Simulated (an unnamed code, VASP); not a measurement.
**O in two plane-wave programs**

One calculation is typed for both programs; each brings its own data sets and cutoff. How far apart do they land?

Main program and level: unnamed code; plane waves, with VASP 6.6.1 beside it; single point at LDA.

### Step 1. Set-up

The structure is orthorhombic, space group Fmmm (No. 69). The conventional cell has a = 2.957 Å, b = 4.215 Å, c = 6.690 Å, α = 90.00°, β = 90.00°, γ = 90.00°. Nearest to O lie 1 O at 1.17 Å.

### Step 2. The unnamed code: single point, LDA

The unnamed code runs on its default PAW (the set named soft_2) files.

With cell and atoms fixed, the geometry can't cause a difference; cores, projectors, grids and the points listed under the comparison can.

Contents of input.yaml:

```yaml
crystal:
  lattice:
    - [1.47835, -4.2151, 3.34485]
    - [-1.47835, 4.2151, 3.34485]
    - [-5.9134, 0.0, 0.0]
  atoms:
    - { symbol: O, position: [0.6629, 0.1629, 0.625] }
    - { symbol: O, position: [0.4129, 0.4129, 0.75] }
    - { symbol: O, position: [0.6629, 0.1629, 0.125] }
    - { symbol: O, position: [0.4129, 0.4129, 0.25] }
    - { symbol: O, position: [0.1629, 0.6629, 0.875] }
    - { symbol: O, position: [0.1629, 0.6629, 0.375] }
    - { symbol: O, position: [0.9129, 0.9129, 0.0] }
    - { symbol: O, position: [0.9129, 0.9129, 0.5] }
    - { symbol: O, position: [0.8371, 0.3371, 0.625] }
    - { symbol: O, position: [0.5871, 0.5871, 0.75] }
    - { symbol: O, position: [0.8371, 0.3371, 0.125] }
    - { symbol: O, position: [0.5871, 0.5871, 0.25] }
    - { symbol: O, position: [0.3371, 0.8371, 0.875] }
    - { symbol: O, position: [0.3371, 0.8371, 0.375] }
    - { symbol: O, position: [0.0871, 0.0871, 0.0] }
    - { symbol: O, position: [0.0871, 0.0871, 0.5] }
hamiltonian:
  xc: lda
  pseudopotentials: { kind: paw }
kpoints:
  mp_grid: { grid: [3, 3, 3] }
scf:
  occupations: { method: gaussian, width: 0.05 }
  n_extra_bands: 8
output:
  forces: true
  stress: true
  eigenvalues: true
  write_density: true
  write_potential: true
  elf: true
  volumetric_format: npy
```

Launch:

```console
dft run input.yaml --threads 4 --pin off --max-ram 9216MiB --backend cpu --events-out ev --progress --plain --runs-dir out
```

Numbers of over 12 decimals in the logs are rounded to 6 here.

Output:

```text
scf.n_extra_bands = 8 over 48 filled bands (N_el = 96.0): the run solves 56 bands
Engine: dft, aarch64-unknown-linux-gnu
Pseudopotentials: kind: paw
Pseudopotential: O, paw, valence charge 6, recommended cutoff 420 eV (normal), O.paw
Functional definition: SPW92
  exchange = slater_x
  correlation = pw_c
Crystal: 16 atoms, lattice volume = 166.745 Å³
Basis set: ecut = 420 eV, 3251 PW (Γ)
Bands: 56, of which v1, the nominal top of the filled ones, is band 48 counted from 1 (47 counted from 0)
Symmetry: 32 space group operations
Space group: Fmmm (ITA 69), of the structure as read, at distance tolerance 5.5e-5 Å
k-points: 10 of 27
Non-local potential: O, projectors of the file, l = 0: 2, l = 1: 2, l = 2: 1
PAW form: soft (Blöchl's): semilocal exchange-correlation on the pseudo side does not see the compensation charge
PAW frozen core: O, regenerated for the run's functional, and the local potential with it (the file was generated under x = pbe(κ = 0.804, μ = 0.219515), c = pbe(β = 0.066725))
PAW one-centre angular grid: O, 110 points (default); XC on 64 Gauss nodes
Initial density: superposition of atomic densities (neutral atoms: chi_scale 0, normalization atom), corrected by the library's trained network
Initial wavefunctions: pseudopotential atomic-orbital guess
Functional: x = slater, c = lda
SCF iter   1: F=—  HF=-8839.867244 eV  |F-HF|=—  |Δ(HF+E_count)|=         —  Δρ=2.76e-2  dr2=5.79e-1  ethr=1.77e-3  ⟨swp⟩=6.7  Hψ=2170  notcnv=0
preconditioner: auto → Kerker (q_TF=auto, 2.488 Å⁻¹)  [metal: Δε(μ)=0.048 eV  Ē_g=8.310 eV  σ=0.050 eV  W_gap=0.45  n_scr=50 (ndim 8)  ℏωp=25.7 eV  f_vac=0.000  D(μ)=10.01/eV (n_scr^D=96)]
SCF iter   2: F=—  HF=-8839.687121 eV  |F-HF|=—  |Δ(HF+E_count)|=   1.80e-1  Δρ=1.02e-2  dr2=1.04e-1  ethr=6.03e-4  ⟨swp⟩=3.0  Hψ=1113  notcnv=0  defer=16
SCF iter   3: F=—  HF=-8839.654040 eV  |F-HF|=—  |Δ(HF+E_count)|=   3.31e-2  Δρ=2.26e-3  dr2=6.26e-3  ethr=1.09e-4  ⟨swp⟩=2.1  Hψ=959  notcnv=0  defer=16
SCF iter   4: F=—  HF=-8839.653367 eV  |F-HF|=—  |Δ(HF+E_count)|=   6.74e-4  Δρ=7.45e-4  dr2=5.64e-4  ethr=6.52e-6  ⟨swp⟩=2.6  Hψ=1048  notcnv=0  defer=16
SCF iter   5: F=—  HF=-8839.653303 eV  |F-HF|=—  |Δ(HF+E_count)|=   6.34e-5  Δρ=2.05e-4  dr2=1.23e-4  ethr=5.88e-7  ⟨swp⟩=2.3  Hψ=941  notcnv=0  defer=16
SCF iter   6: F=—  HF=-8839.653292 eV  |F-HF|=—  |Δ(HF+E_count)|=   1.17e-5  Δρ=7.83e-5  dr2=8.34e-6  ethr=1.29e-7  ⟨swp⟩=3.0  Hψ=945  notcnv=0  defer=16
SCF iter   7: F=—  HF=-8839.653268 eV  |F-HF|=—  |Δ(HF+E_count)|=   2.40e-5  Δρ=2.58e-5  dr2=5.36e-7  ethr=8.69e-9  ⟨swp⟩=2.0  Hψ=952  notcnv=0  defer=16
SCF iter   8: F=-8839.653268 eV  HF=-8839.653268 eV  |F-HF|=4.96e-9  |Δ(HF+E_count)|=   1.35e-7  Δρ=6.53e-6  dr2=2.38e-8  ethr=1.04e-10  ⟨swp⟩=12.0  Hψ=3543  notcnv=0
SCF 1 converged in 8 iterations: F = -8839.653268 eV  dr2 = 2.38e-8
  greatest PAW one-centre occupation: 0.883 electrons in one spin orbital (limit 2), on the O atom at site 15 (counted from 0), in its partial waves of l = 0
SCF converged after 8 iterations
Free energy (F): -8839.653268 eV
Harris-Foulkes:  -8839.653268 eV  (|F-HF|=4.96e-9)
Internal energy: -8839.635220 eV  (E = F + TS)
E sigma→0 (E₀):  -8839.644244 eV
Entropy (-TS):   -0.018048 eV (-1.128 meV/atom)
Fermi energy:    3.319241 eV
--- Per-component energies (eV) ---
  E_band       = -739.544605
  E_kinetic    = 2730.847036
  E_local      = -6371.273986  (includes V_loc(G=0)·N_el)
  E_nonlocal   = 809.649946
  E_hartree    = 2054.462788
  E_xc         = -1124.020525
  E_vxc        = -1444.273493  (∫ρ·V_xc dr)
  E_paw        = -2340.517049  (= ΣΔE_a)
  E_vpaw       = -573.452348  (= ΣTr[D̂ρ^β])
  E_aug_tail   = 0.038161  (compensation charges beyond the density's cutoff)
  E_ewald      = -4600.372335
  E_core_change = 1.550744  (= ΣΔE_core)
  E_smearing   = -0.018048  (= −TS)
  E_closure    = 0.000000  (closes the sum)
  Σ components = -8839.653268   (vs F -8839.653268, Δ=0.00e0)
--- Forces (eV/Å), atoms counted from 1 ---
  atom   1  O      0.00000000    -0.00000000    -2.56489514
  atom   2  O      0.00000000    -0.00000000    -2.56489514
  atom   3  O     -0.00000000    -0.00000000    -2.56489514
  atom   4  O      0.00000000    -0.00000000    -2.56489514
  atom   5  O     -0.00000000    -0.00000000    -2.56489514
  atom   6  O     -0.00000000    -0.00000000    -2.56489514
  atom   7  O     -0.00000000    -0.00000000    -2.56489514
  atom   8  O     -0.00000000    -0.00000000    -2.56489514
  atom   9  O     -0.00000000     0.00000000     2.56489514
  atom  10  O      0.00000000     0.00000000     2.56489514
  atom  11  O     -0.00000000     0.00000000     2.56489514
  atom  12  O     -0.00000000     0.00000000     2.56489514
  atom  13  O      0.00000000     0.00000000     2.56489514
  atom  14  O      0.00000000     0.00000000     2.56489514
  atom  15  O     -0.00000000     0.00000000     2.56489514
  atom  16  O      0.00000000     0.00000000     2.56489514
  max |Σ_I F_I| component: 2.08e-17 eV/Å
--- Stress (GPa, compression-positive) ---
       -9.029192      -0.450118      -0.000000
       -0.450118     -13.753936       0.000000
       -0.000000       0.000000      27.005947
  P = ⅓ Tr σ = 1.4076 GPa (14.076 kbar)
--- Band table (eV; the first three rows and the last of 10) ---
  k-point 0: bands = [... 44 lower, 2.5346, 2.8618, 2.8766, 2.8766, 3.7525, 3.7525, 3.9459, 4.0453, ... 4 higher]
  k-point 1: bands = [... 44 lower, 2.5544, 2.7265, 2.8595, 2.9607, 3.4149, 3.5915, 3.7519, 3.9343, ... 4 higher]
  k-point 2: bands = [... 44 lower, 2.6200, 2.6685, 3.1311, 3.2691, 3.5283, 3.6893, 3.7850, 4.0090, ... 4 higher]
  k-point 9: bands = [... 44 lower, 2.4327, 2.9562, 3.2508, 3.2979, 3.3221, 3.5704, 3.6316, 4.1014, ... 4 higher]
```

Elapsed: 1.8 s, on 4 threads of Arm Neoverse V2, shared host; peak memory 0.5 GiB.

In the SCF lines HF is the Harris–Foulkes energy and dr2 the Hartree energy of the density residual, in eV; the loop may stop once dr2 is under the threshold and the program's other checks hold. Hψ counts applications of the Hamiltonian.

The run ends at a pressure of 1.41 GPa, with forces up to 2.6 eV/Å.

### Step 3. VASP: single point, LDA

The same cell, functional (in two slightly different forms), mesh and smearing now go to VASP, with its own data sets and cutoff.

Lines of VASP's logs that name or quote its potential files are left out.

Contents of INCAR:

```
SYSTEM = O
PREC = Accurate
ENCUT = 400
EDIFF = 1E-05
NELM = 100
ISMEAR = 0
SIGMA = 0.05
LREAL = .FALSE.
ALGO = Normal
GGA = CA
NBANDS = 64
LWAVE = .FALSE.
LCHARG = .FALSE.
KPAR = 2
NCORE = 4
ICORELEVEL = 1
```

Contents of POSCAR:

```
O
1.0
    1.4783500000     -4.2151000000      3.3448500000
   -1.4783500000      4.2151000000      3.3448500000
   -5.9134000000      0.0000000000      0.0000000000
O O
1 15
Direct
    0.6629000000      0.1629000000      0.6250000000
    0.4129000000      0.4129000000      0.7500000000
    0.6629000000      0.1629000000      0.1250000000
    0.4129000000      0.4129000000      0.2500000000
    0.1629000000      0.6629000000      0.8750000000
    0.1629000000      0.6629000000      0.3750000000
    0.9129000000      0.9129000000      0.0000000000
    0.9129000000      0.9129000000      0.5000000000
    0.8371000000      0.3371000000      0.6250000000
    0.5871000000      0.5871000000      0.7500000000
    0.8371000000      0.3371000000      0.1250000000
    0.5871000000      0.5871000000      0.2500000000
    0.3371000000      0.8371000000      0.8750000000
    0.3371000000      0.8371000000      0.3750000000
    0.0871000000      0.0871000000      0.0000000000
    0.0871000000      0.0871000000      0.5000000000
```

Contents of KPOINTS:

```
Automatic mesh
0
Gamma
3 3 3
0 0 0
```

PAW data sets: O and O (PBE family, release 64).

Launch:

```console
mpirun -np 8 vasp_std
```

Output:

```text
[banner, memory and clock lines left out]
running    8 mpi-ranks, on    1 nodes
 distrk:  each k-point on    4 cores,    2 groups
 distr:  one band on    4 cores,    1 groups

 POSCAR found type information on POSCAR O O
 POSCAR found :  2 types and      16 ions
|                                                                             |
|               ----> ADVICE to this user running VASP <----                  |
|                                                                             |
|     You enforced a specific xc type in the INCAR file but a different       |
|     [... a line on the potential file left out ...]
|     I HOPE YOU KNOW WHAT YOU ARE DOING!                                     |
|                                                                             |

 LDA part: xc-table for (Slater(with rela. corr.)+CA(PZ))
 , standard interpolation
 POSCAR, INCAR and KPOINTS ok, starting setup
 FFT: planning ... GRIDC
 FFT: planning ... GRID_SOFT
 FFT: planning ... GRID
 WAVECAR not read
 entering main loop
       N       E                     dE             d eps       ncg     rms          rms(c)
DAV:   1     0.506717740641E+03    0.50672E+03   -0.47529E+04  1280   0.118E+03
DAV:   2    -0.582094733916E+02   -0.56493E+03   -0.53895E+03  1568   0.311E+02
DAV:   3    -0.882003011395E+02   -0.29991E+02   -0.29426E+02  1440   0.744E+01
DAV:   4    -0.885897928680E+02   -0.38949E+00   -0.38757E+00  1560   0.847E+00
DAV:   5    -0.885973485519E+02   -0.75557E-02   -0.75497E-02  1400   0.113E+00    0.127E+01
DAV:   6    -0.862916542010E+02    0.23057E+01   -0.22371E+00  1600   0.709E+00    0.680E+00
DAV:   7    -0.857066142662E+02    0.58504E+00   -0.24591E+00  1424   0.705E+00    0.125E+00
DAV:   8    -0.857208131554E+02   -0.14199E-01   -0.25330E-01  1432   0.222E+00    0.343E-01
DAV:   9    -0.857198933953E+02    0.91976E-03   -0.88422E-03  1440   0.526E-01    0.621E-01
DAV:  10    -0.857173009446E+02    0.25925E-02   -0.51916E-03  1560   0.368E-01    0.173E-01
DAV:  11    -0.857173951067E+02   -0.94162E-04   -0.13017E-03  1432   0.147E-01    0.195E-01
DAV:  12    -0.857171688660E+02    0.22624E-03   -0.53030E-04  1440   0.116E-01    0.956E-02
DAV:  13    -0.857170985663E+02    0.70300E-04   -0.15525E-04  1424   0.714E-02    0.229E-02
DAV:  14    -0.857170971764E+02    0.13899E-05   -0.30874E-05  1008   0.266E-02
   1 F= -.85717097E+02 E0= -.85708282E+02  d E =-.176294E-01
```

From OUTCAR (step 3):

```text
ion  position               nearest neighbor table
   1  0.663  0.163  0.625-   9 1.17
   2  0.413  0.413  0.750-  10 1.17
   3  0.663  0.163  0.125-  11 1.17
   4  0.413  0.413  0.250-  12 1.17
   5  0.163  0.663  0.875-  13 1.17
   6  0.163  0.663  0.375-  14 1.17
   7  0.913  0.913  0.000-  15 1.17
   8  0.913  0.913  0.500-  16 1.17
   9  0.837  0.337  0.625-   1 1.17
  10  0.587  0.587  0.750-   2 1.17
  11  0.837  0.337  0.125-   3 1.17
  12  0.587  0.587  0.250-   4 1.17
  13  0.337  0.837  0.875-   5 1.17
  14  0.337  0.837  0.375-   6 1.17
  15  0.087  0.087  0.000-   7 1.17
  16  0.087  0.087  0.500-   8 1.17

  LATTYP: Found a base centered monoclinic cell.
 ALAT       =     8.9336636902
 B/A-ratio  =     0.7488193234
 C/A-ratio  =     0.6619232831
 COS(beta)  =    -0.3309616416

 Subroutine GETGRP returns: Found  2 space group operations
 (whereof  1 operations were pure point group operations)

The static configuration has the point symmetry C_1 .
 The point group associated with its full space group is C_2 .

 Found     10 irreducible k-points:

   k-points           NKPTS =     10   k-points in BZ     NKDIM =     10   number of bands    NBANDS=     64

   dimension x,y,z NGX =    36 NGY =   36 NGZ =   40
   dimension x,y,z NGXF=    72 NGYF=   72 NGZF=   80

   ENCUT  =  400.0 eV  29.40 Ry    5.42 a.u.   9.10  9.10  9.64*2*pi/ulx,y,z

   NELECT =      96.0000    total number of electrons

 k-points in reciprocal lattice and weights: Automatic mesh
   0.00000000  0.00000000  0.00000000       0.037
   0.33333333 -0.00000000  0.00000000       0.148
   0.33333333  0.33333333  0.00000000       0.074
  -0.33333333  0.33333333  0.00000000       0.074
   0.00000000 -0.00000000  0.33333333       0.074
   0.33333333 -0.00000000  0.33333333       0.148
  -0.33333333 -0.00000000  0.33333333       0.148
   0.33333333  0.33333333  0.33333333       0.148
  -0.33333333  0.33333333  0.33333333       0.074
   0.33333333 -0.33333333  0.33333333       0.074

 the core state eigenenergies are
   1-  1s   -508.7291
   2-  1s   -508.7278
   3-  1s   -508.7309
   4-  1s   -508.7308
   5-  1s   -508.7285
   6-  1s   -508.7285
   7-  1s   -508.7308
   8-  1s   -508.7278
   9-  1s   -508.7293
  10-  1s   -508.7280
  11-  1s   -508.7309
  12-  1s   -508.7308
  13-  1s   -508.7286
  14-  1s   -508.7286
  15-  1s   -508.7308
  16-  1s   -508.7280

 E-fermi :   1.0660

 k-point     1 :       0.0000    0.0000    0.0000
  band No.  band energies     occupation
    ...
     44      -0.0779      2.00000
     45       0.2762      2.00000
     46       0.6055      2.00000
     47       0.6277      2.00000
     48       0.6277      2.00000
     49       1.5070      0.00000
     50       1.5074      0.00000
     51       1.6898      0.00000
     52       1.8029      0.00000
     53       1.8034      0.00000
    ...

 k-point     2 :       0.3333   -0.0000    0.0000
  band No.  band energies     occupation
    ...
     44       0.0847      2.00000
     45       0.3639      2.00000
     46       0.4190      2.00000
     47       0.8698      2.00000
     48       1.0134      1.86281
     49       1.2747      0.00000
     50       1.4303      0.00000
     51       1.5502      0.00000
     52       1.7680      0.00000
     53       1.8808      0.00000
    ...

 k-point     3 :       0.3333    0.3333    0.0000
  band No.  band energies     occupation
    ...
     43      -0.1011      2.00000
     44      -0.0201      2.00000
     45      -0.0197      2.00000
     46       1.0778      0.73833
     47       1.0778      0.73793
     48       1.2128      0.00003
     49       1.2962      0.00000
     50       1.2963      0.00000
     51       1.5750      0.00000
     52       1.5755      0.00000
    ...

  Total      -22.7682948    -26.8405820     40.0798008     -0.4907539      0.0000000      0.0000000
  in kB     -218.7707756   -257.8996357    385.1096090     -4.7154437      0.0000000      0.0000000
  external PRESSURE =     -30.5202675 kB  Pullay stress =       0.0000000 kB

  energy-cutoff  :      400.00
  volume of cell :      166.74
      direct lattice vectors                 reciprocal lattice vectors
     1.478350000 -4.215100000  3.344850000     0.000000000 -0.118621148  0.149483534
    -1.478350000  4.215100000  3.344850000     0.000000000  0.118621148  0.149483534
    -5.913400000  0.000000000  0.000000000    -0.169107451 -0.059310574  0.000000000

 POSITION                                       TOTAL-FORCE (eV/Angst)
 -----------------------------------------------------------------------------------
     -2.95670     -2.10755      2.76218         0.000000      0.000000     -5.038555
     -4.43505      0.00000      2.76218        -0.000087     -0.000076     -5.028432
      0.00000     -2.10755      2.76218         0.000000      0.000000     -5.027741
     -1.47835      0.00000      2.76218         0.000066     -0.000198     -5.030414
     -5.91340      2.10755      2.76218         0.000180     -0.000082     -5.027182
     -2.95670      2.10755      2.76218        -0.000180      0.000082     -5.027182
      0.00000      0.00000      6.10703        -0.000066      0.000198     -5.030414
     -2.95670      0.00000      6.10703         0.000087      0.000076     -5.028432
     -2.95670     -2.10755      3.92752         0.000000      0.000000      5.038867
     -4.43505      0.00000      3.92752        -0.000080     -0.000062      5.028491
      0.00000     -2.10755      3.92752        -0.000000      0.000000      5.027795
     -1.47835      0.00000      3.92752         0.000063     -0.000195      5.030084
     -5.91340      2.10755      3.92752         0.000196     -0.000072      5.027270
     -2.95670      2.10755      3.92752        -0.000196      0.000072      5.027270
      0.00000      0.00000      0.58267        -0.000063      0.000195      5.030084
     -2.95670      0.00000      0.58267         0.000080      0.000062      5.028491
 -----------------------------------------------------------------------------------
    total drift:                                0.000000     -0.000000      0.000361

  FREE ENERGIE OF THE ION-ELECTRON SYSTEM (eV)
  ---------------------------------------------------
  free  energy   TOTEN  =       -85.7170971764 eV

  energy  without entropy=      -85.6994677750  energy(sigma->0) =      -85.70828248

[... 3 further parts left out ...]
```

These are scalar-relativistic Kohn-Sham levels of the ground state, with no core hole, so they are not binding energies. The PAW data sets were made with PBE, though LDA sets exist; this is a small mismatch.

### Step 4. Side by side

Known differences besides the PAW data sets themselves: the two LDA forms differ slightly; the cutoff is 420 eV in the unnamed code and 400 eV in VASP; the unnamed code makes its cores anew for this functional, VASP keeps those of its PBE data sets. Total energies have different zeros and are not compared.

The two programs side by side:

```csv
quantity,unnamed code,VASP,difference
pressure (GPa),1.41,-3.05,+4.46
```

Forces on 10 of the 16 atoms, picked by the larger force of the two programs (eV/Å; atoms numbered as in POSCAR):

```csv
atom,"unnamed code x, y, z","VASP x, y, z"
O1,"0.000, 0.000, -2.565","0.000, 0.000, -5.039"
O2,"0.000, 0.000, -2.565","0.000, 0.000, -5.028"
O4,"0.000, 0.000, -2.565","0.000, 0.000, -5.030"
O7,"0.000, 0.000, -2.565","0.000, 0.000, -5.030"
O8,"0.000, 0.000, -2.565","0.000, 0.000, -5.028"
O9,"0.000, 0.000, 2.565","0.000, 0.000, 5.039"
O10,"0.000, 0.000, 2.565","0.000, 0.000, 5.028"
O12,"0.000, 0.000, 2.565","0.000, 0.000, 5.030"
O15,"0.000, 0.000, 2.565","0.000, 0.000, 5.030"
O16,"0.000, 0.000, 2.565","0.000, 0.000, 5.028"
```

The forces differ by 1423 meV/Å r.m.s., which is 49.0 % of the r.m.s. force of 2.90 eV/Å (both taken over all components). The unnamed code's pressure holds a Pulay correction of 1.68 GPa; VASP's holds none.

### Step 5. Looking for the cause

The difference is large enough to ask for its cause, so further runs change the set-up of one program at a time, as the table lists.

```csv
run,r.m.s. force difference (% of the r.m.s. force)
as above,49
"cores kept as stored, as VASP does, whose cores stay as stored",45
The unnamed code's larger PAW set (cutoff 900 eV),41
norm-conserving potentials (cutoff 1143 eV),47
```

Wall times of the further runs, in the table's order: the unnamed code 1.7 s, the unnamed code 3.9 s and the unnamed code 4.6 s, on 4 threads of Arm Neoverse V2, shared host.

### Step 6. What came out

```json
{
  "r.m.s. force difference (single point, LDA)": "49 % of the r.m.s. force",
  "difference in pressure (single point, LDA)": "4.5 GPa"
}
```

In words: The r.m.s. force difference is 49 % of the r.m.s. force (single point, LDA), beyond the 3 % picked in this series as the mark of a large difference. Also far apart in the single point, LDA pair: the difference in pressure, 4.5 GPa. For single point, LDA: no further run halves the r.m.s. force difference; only the unnamed code's side was varied, and the unnamed code's runs with other potentials lie closer to each other than to VASP, which for this quantity points to VASP's side; this was not tested here. How closely two codes agree says nothing of how well the functional describes the real material.

[Lines on the potential files, build, host, timing and source positions are cut from VASP's logs without a mark.]

[Logs are printed without paths, hosts, clocks, repeated set-up lines and the standing remarks that a program may print on its own settings, such as how far it seeks lower states.]

[Hosts, paths, dates, database ids (printed as entryN), source tags and the programs' standing remarks are cut or masked in the printed files.]
